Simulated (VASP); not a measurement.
# LaTe (Fm-3m) in VASP: single point with PBEsol

Aim: the single point of LaTe with PBEsol.

All numbers are computed with VASP 6.6.1; they aren't measurements. Logs are shortened: lines on timing, memory, paths and dates and some standing lists are left out, and cuts for length are marked.

## Step 1: The cell of the first run

Symmetry: Fm-3m, No. 225, cubic system. Conventional cell: a = 6.394 Å, b = 6.394 Å, c = 6.394 Å, α = 90.00°, β = 90.00°, γ = 90.00°. La (site symmetry m-3m) has 6 Te at 3.20 Å within 4.2 Å. Te (site symmetry m-3m) has 6 La at 3.20 Å within 4.2 Å.

## Step 2: Single point, PBEsol

INCAR reads:

```
PREC = Accurate
ENCUT = 520
EDIFF = 1E-6
ISMEAR = -1
SIGMA = 0.1
LREAL = F
LASPH = T
NELM = 100
ALGO = Normal
ISIF = 2
LWAVE = F
LCHARG = F
GGA = PS
NBANDS = 16
```

KPOINTS reads:

```
regular mesh
0
Gamma
  10 10 10
```

POSCAR reads:

```
LaTe
1.0
    0.0000000000      3.1971245686      3.1971245686
    3.1971245686      0.0000000000      3.1971245686
    3.1971245686      3.1971245686      0.0000000000
La Te
1 1
Direct
    0.0000000000      0.0000000000      0.0000000000
    0.5000000000      0.5000000000      0.5000000000
```

Potentials or basis: VASP PAW PBE potentials, release 64 (La, Te).

Command:

```bash
$ cat potpaw_PBE.64/La/POTCAR potpaw_PBE.64/Te/POTCAR > POTCAR
$ mpirun -np 1 vasp_std > vasp.out
```

OUTCAR:

```text
PREC = Accurate
   ENCUT = 520
   EDIFF = 1E-6
   ISMEAR = -1
   LREAL = F
   LASPH = T
   NELM = 100
   ISIF = 2
   GGA = PS

 ion  position               nearest neighbor table
   1  0.000  0.000  0.000-   2 3.20   2 3.20   2 3.20   2 3.20   2 3.20   2 3.20
   2  0.500  0.500  0.500-   1 3.20   1 3.20   1 3.20   1 3.20   1 3.20   1 3.20

  LATTYP: Found a face centered cubic cell.
 ALAT       =     6.3942491372

  Lattice vectors:

 A1 = (   0.0000000000,   3.1971245686,   3.1971245686)
 A2 = (   3.1971245686,   0.0000000000,   3.1971245686)
 A3 = (   3.1971245686,   3.1971245686,   0.0000000000)

Analysis of symmetry for initial positions (statically):
=====================================================================
 Subroutine PRICEL returns:
 Original cell was already a primitive cell.

 Routine SETGRP: Setting up the symmetry group for a
 face centered cubic supercell.

 Subroutine GETGRP returns: Found 48 space group operations
 (whereof 48 operations were pure point group operations)
 out of a pool of 48 trial point group operations.

The static configuration has the point symmetry O_h .

Analysis of symmetry for dynamics (positions and initial velocities):
=====================================================================
 Subroutine PRICEL returns:
 Original cell was already a primitive cell.

 Routine SETGRP: Setting up the symmetry group for a
 face centered cubic supercell.

 Subroutine GETGRP returns: Found 48 space group operations
 (whereof 48 operations were pure point group operations)
 out of a pool of 48 trial point group operations.

The dynamic configuration has the point symmetry O_h .

 Subroutine INISYM returns: Found 48 space group operations
 (whereof 48 operations are pure point group operations),
 and found     1 'primitive' translations

----------------------------------------------------------------------------------------

                                     Primitive cell

  volume of cell :      65.3595

  direct lattice vectors                    reciprocal lattice vectors
     0.000000000  3.197124569  3.197124569    -0.156390528  0.156390528  0.156390528
     3.197124569  0.000000000  3.197124569     0.156390528 -0.156390528  0.156390528
     3.197124569  3.197124569  0.000000000     0.156390528  0.156390528 -0.156390528

  length of vectors
     4.521416926  4.521416926  4.521416926     0.270876341  0.270876341  0.270876341

  position of ions in fractional coordinates (direct lattice)
     0.000000000  0.000000000  0.000000000
     0.500000000  0.500000000  0.500000000

  ion indices of the primitive-cell ions
   primitive index   ion index
                 1           1
                 2           2

----------------------------------------------------------------------------------------

 KPOINTS: regular mesh

Automatic generation of k-mesh.
 Grid dimensions read from file:
 generate k-points for:   10   10   10

 Generating k-lattice:

  Cartesian coordinates                     Fractional coordinates (reciprocal lattice)
    -0.015639053  0.015639053  0.015639053     0.100000000  0.000000000  0.000000000
     0.015639053 -0.015639053  0.015639053     0.000000000  0.100000000  0.000000000
     0.015639053  0.015639053 -0.015639053     0.000000000  0.000000000  0.100000000

  Length of vectors
     0.027087634  0.027087634  0.027087634

  Shift w.r.t. Gamma in fractional coordinates (k-lattice)
     0.000000000  0.000000000  0.000000000

 Subroutine IBZKPT returns following result:
 ===========================================

 Found     47 irreducible k-points:

 Following reciprocal coordinates:
            Coordinates               Weight
  0.000000  0.000000  0.000000      1.000000
  0.100000  0.000000  0.000000      8.000000
  0.200000  0.000000  0.000000      8.000000
  0.300000  0.000000  0.000000      8.000000
  0.400000  0.000000  0.000000      8.000000
  0.500000  0.000000  0.000000      4.000000
[... 16 lines left out ...]
  0.300000  0.300000  0.000000      6.000000
  0.400000  0.300000  0.000000     24.000000
 [... further k-points ...]
   k-points           NKPTS =     47   k-points in BZ     NKDIM =     47   number of bands    NBANDS=     16
   number of dos      NEDOS =    301   number of ions     NIONS =      2
   total plane-waves  NPLWV =  46656
   dimension x,y,z NGX =    36 NGY =   36 NGZ =   36
   dimension x,y,z NGXF=    72 NGYF=   72 NGZF=   72
   ions per type =               1   1
   NGX,Y,Z   is equivalent  to a cutoff of  13.24, 13.24, 13.24 a.u.
   NGXF,Y,Z  is equivalent  to a cutoff of  26.47, 26.47, 26.47 a.u.
 SYSTEM =  unknown system
   PREC   = accura    normal or accurate (medium, high low for compatibility)
   ISTART =      0    job   : 0-new  1-cont  2-samecut
   ICHARG =      2    charge: 1-file 2-atom 10-const
   ISPIN  =      1    spin polarized calculation?
   LNONCOLLINEAR =      F non collinear calculations
   LSORBIT =      F    spin-orbit coupling
   LASPH  =      T    aspherical Exc in radial PAW
   ENCUT  =  520.0 eV  38.22 Ry    6.18 a.u.   8.41  8.41  8.41*2*pi/ulx,y,z
   NELM   =    100;   NELMIN=  2; NELMDL= -5     # of ELM steps
   EDIFF  = 0.1E-05   stopping-criterion for ELM
   LREAL  =      F    real-space projection
   EDIFFG = 0.1E-04   stopping-criterion for IOM
   NSW    =      0    number of steps for IOM
   IBRION =     -1    ionic relax: 0-MD 1-quasi-New 2-CG
   NFREE  =      0    steps in history (QN), initial steepest desc. (CG)
   ISIF   =      2    stress and relaxation
   ISYM   =      2    0-nonsym 1-usesym 2-fastsym
   POTIM  = 0.5000    time-step for ionic-motion
   TEBEG  =    0.0;   TEEND  =   0.0 temperature during run
   PSTRESS=    0.0 pullay stress
   NELECT =      17.0000    total number of electrons
   NUPDOWN=      -1.0000    fix difference up-down
   EMIN   =  10.00;   EMAX   =-10.00  energy-range for DOS
   EFERMI =   0.00;   METHOD = LEGACY
   ISMEAR =    -1;   SIGMA  =   0.10  broadening in eV -4-tet -1-fermi 0-gaus
   EFERMI_NEDOS =   21; number of points for ismear=-14 and -15
   IALGO  =     38    algorithm
   IMIX   =      4    mixing-type and parameters
     AMIX     =   0.40;   BMIX     =  1.00
     AMIX_MAG =   1.60;   BMIX_MAG =  1.00
  volume/ion in A,a.u.               =      32.68       220.53
  Fermi-wavevector in a.u.,A,eV,Ry     =   1.045013  1.974788 14.858264  1.092052
  Thomas-Fermi vector in A             =   2.179790
   LORBIT       =      0    0 simple, 1 ext, 2 COOP (PROOUT), +10 PAW based schemes
   GGA     = PS    functional components
   LHFCALC =     F    Hartree Fock is set to
   AEXX    =    0.0000 exact exchange contribution
   IVDW    =     0    specifies the selected vdW correction
   LEPSILON=     F    determine dielectric tensor
   LRPA    =     F    only Hartree local field effects (RPA)
 non-spin polarized calculation
  energy-cutoff  :      520.00
  volume of cell :       65.36
 maximum number of plane-waves:      1807
 NGX is ok and might be reduce to    36
   NGX = 17   NGY = 17   NGZ = 17

 number of electron      16.9999999 magnetization

 Free energy of the ion-electron system (eV)
  ---------------------------------------------------
  ext. energy  EPLUGINS =         0.00000000
  ---------------------------------------------------
  free energy    TOTEN  =       -12.09400589 eV

  energy without entropy =      -12.04802888  energy(sigma->0) =      -12.07101739

 E-fermi :   8.4081     XC(G=0):  -9.7654

 val. band max:        8.4029839871   @ k =   0.1000   0.0000   0.0000
 cond. band min:       8.4159115977   @ k =  -0.1000   0.1000   0.0000
 fundamental gap:      0.0129276106
 Fermi energy:         8.4080897553

 k-point     1 :       0.0000    0.0000    0.0000
  band No.  band energies     occupation
      1     -24.9447      2.00000
      2      -8.6141      2.00000
      3      -8.6141      2.00000
      4      -8.6141      2.00000
      5      -3.9487      2.00000
      6       6.1354      2.00000
[... 8 lines left out ...]
     15      10.0807      0.00000
     16      10.0821      0.00000

 k-point     2 :       0.1000    0.0000    0.0000
  band No.  band energies     occupation
      1     -24.9423      2.00000
      2      -8.6720      2.00000
      3      -8.6155      2.00000
      4      -8.6155      2.00000
      5      -3.8383      2.00000
      6       5.6689      2.00000
[... 8 lines left out ...]
     15      10.0869      0.00000
     16      10.0948      0.00000

 k-point     3 :       0.2000    0.0000    0.0000
  band No.  band energies     occupation
      1     -24.9360      2.00000
      2      -8.8147      2.00000
      3      -8.6193      2.00000
      4      -8.6193      2.00000
      5      -3.5502      2.00000
      6       4.7695      2.00000
[... 8 lines left out ...]
     15      10.0872      0.00000
     16      10.1387      0.00000

 k-point     4 :       0.3000    0.0000    0.0000
  band No.  band energies     occupation
      1     -24.9282      2.00000
      2      -8.9763      2.00000
      3      -8.6238      2.00000
      4      -8.6238      2.00000
      5      -3.1896      2.00000
      6       3.9189      2.00000
[... 8 lines left out ...]
     15      10.0918      0.00000
     16      10.2416      0.00000
[... 324 lines left out ...]
 k-point    22 :      -0.2000    0.2000    0.0000
  band No.  band energies     occupation
      1     -24.9254      2.00000
      2      -8.9429      2.00000
      3      -8.7096      2.00000
      4      -8.6147      2.00000
      5      -3.1932      2.00000
      6       3.8442      2.00000
[... 8 lines left out ...]
     15      10.0646      0.00000
     16      10.2567      0.00000

 k-point    23 :       0.3000    0.3000    0.0000
  band No.  band energies     occupation
      1     -24.9225      2.00000
      2      -8.8787      2.00000
      3      -8.6971      2.00000
      4      -8.6971      2.00000
      5      -3.4328      2.00000
      6       4.0439      2.00000
[... 8 lines left out ...]
     15      10.0954      0.00000
     16      10.2419      0.00000

 k-point    24 :       0.4000    0.3000    0.0000
  band No.  band energies     occupation
      1     -24.9174      2.00000
      2      -8.9219      2.00000
      3      -8.7207      2.00000
      4      -8.7086      2.00000
      5      -3.4055      2.00000
      6       4.1645      2.00000
[... 8 lines left out ...]
     15      10.0733      0.00000
     16      10.2772      0.00000

 [... further k-points ...]
[... 5 lines left out ...]
  --------------------------------------------------------------------------------------
  -------------------------------------------------------------------------------------
  Total       -0.0269823     -0.0269823     -0.0269823     -0.0000000      0.0000000     -0.0000000
  in kB       -0.6614252     -0.6614252     -0.6614252     -0.0000000      0.0000000     -0.0000000
  external PRESSURE =      -0.6614252 kB  Pullay stress =       0.0000000 kB

 VOLUME and BASIS-vectors are now :
 -----------------------------------------------------------------------------
  energy-cutoff  :      520.00
  volume of cell :       65.36
      direct lattice vectors                 reciprocal lattice vectors
     0.000000000  3.197124569  3.197124569    -0.156390528  0.156390528  0.156390528
     3.197124569  0.000000000  3.197124569     0.156390528 -0.156390528  0.156390528
     3.197124569  3.197124569  0.000000000     0.156390528  0.156390528 -0.156390528

 POSITION                                       TOTAL-FORCE (eV/Angst)
 -----------------------------------------------------------------------------------
      0.00000      0.00000      0.00000        -0.000000     -0.000000     -0.000000
      3.19712      3.19712      3.19712         0.000000      0.000000      0.000000
 -----------------------------------------------------------------------------------
    total drift:                                0.000000      0.000000      0.000000

  FREE ENERGIE OF THE ION-ELECTRON SYSTEM (eV)
  ---------------------------------------------------
  free  energy   TOTEN  =       -12.0940058878 eV

  energy  without entropy=      -12.0480288836  energy(sigma->0) =      -12.07101739
```

Run time: 44 s. Hardware: 1 thread of AMD EPYC 9R45 (Zen 5), shared host; peak memory 0.22 GiB.

What came out:

```
Free energy            : -12.0940 eV
Pressure               : -0.1 GPa
Band gap on the k mesh : zero (an odd number of electrons rules out a gap without spin polarisation)
```

Levels at points of the mesh, in eV from the Fermi level:
```tsv
k point	band 7	band 8	band 9	band 10	band 11	band 12
(0.00, 0.00, 0.00)	-2.27	-2.27	-0.04	-0.04	-0.04	0.66
(0.50, 0.00, 0.00)	-3.93	-3.93	0.87	1.29	1.29	1.54
(0.50, 0.50, 0.00)	-2.68	-2.68	-1.68	1.41	1.41	1.50
```

Caveat: the PAW data sets were made with another functional, which shifts forces and pressure a little; spin-orbit coupling is left out, which moves the levels of the heavy elements.
